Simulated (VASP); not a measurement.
Crystal: FeRe.

```
Re Fe
1.0
     2.68871    0.00000    0.00000
    -1.34436    2.32849    0.00000
     0.00000    0.00000    4.13993
Re Fe
1 1
Direct
  0.33333 0.66667 0.00000
  0.66667 0.33333 0.50000
```

The cell comes from a database or a generator and needn't be the stable form of this composition.

| Property | Result |
| --- | --- |
| Program | VASP 6.6.1 |
| Task | relaxation of cell and atoms |
| Functional | r2SCAN |
| Dispersion | D4 |
| Potentials or basis | VASP PAW PBE potentials, release 64 (Re, Fe) |
| Cutoff | 600 eV |
| k mesh | 11 × 11 × 7 |
| Occupations | methfessel-paxton, width 0.1 eV |
| Spin | collinear spin, ferromagnetic start |
| Starting moments | [1.0, 3.0] μB |

At the start: pressure 4.4 GPa; volume 12.96 Å³/atom.

Problem. Where does the relaxation end?

Solution. Over 21 steps the energy falls by 12.2 meV/atom and the volume is 13.29 Å³/atom (+2.5 %); space group P-6m2 (No. 187, to 0.05 Å); moment 2.24 μB per cell.

The path:
```csv
step,energy change (eV),largest force (eV/Å),pressure (GPa),volume (Å³)
1,0.0000,0.0000,4.36,25.92
2,0.0043,0.0000,-6.89,27.26
3,-0.0111,0.0000,-0.31,26.55
4,-0.0126,0.0000,-0.08,26.50
5,-0.0178,0.0000,1.21,26.36
6,-0.0105,0.0000,6.30,26.05
7,-0.0205,0.0000,2.68,26.27
8,-0.0204,0.0000,3.45,26.22
9,-0.0206,0.0000,3.07,26.24
10,-0.0208,0.0000,3.09,26.25
11,-0.0212,0.0000,3.15,26.25
12,-0.0211,0.0000,3.25,26.27
13,-0.0213,0.0000,3.20,26.26
14,-0.0216,0.0000,2.98,26.28
15,-0.0227,0.0000,2.34,26.35
16,-0.0240,0.0000,1.06,26.47
17,-0.0236,0.0000,-1.42,26.73
18,-0.0243,0.0000,0.01,26.58
19,-0.0243,0.0000,0.07,26.57
20,-0.0243,0.0000,0.07,26.57
21,-0.0243,0.0000,0.06,26.57
```

Final structure:
```yaml
crystal:
  lattice:
    - [2.66135, 0.00000, 0.00000]
    - [-1.33067, 2.30479, 0.00000]
    - [0.00000, 0.00000, 4.33204]
  atoms:
    - { symbol: Re, position: [0.33333, 0.66667, 0.00000] }
    - { symbol: Fe, position: [0.66667, 0.33333, 0.50000] }
```

Caveat: the PAW data sets were made with another functional, which shifts forces and pressure a little; pairwise dispersion overbinds metals, which lowers pressure and volume.

Time and hardware: the r2SCAN+D4 cell relaxation behind this (2 atoms in its input) took 24 min of wall time on one MPI rank of Intel Xeon 6975P-C (Granite Rapids). Launch command: `mpirun -np 1 vasp_std > vasp.out`. The host was shared, so the time is rough.
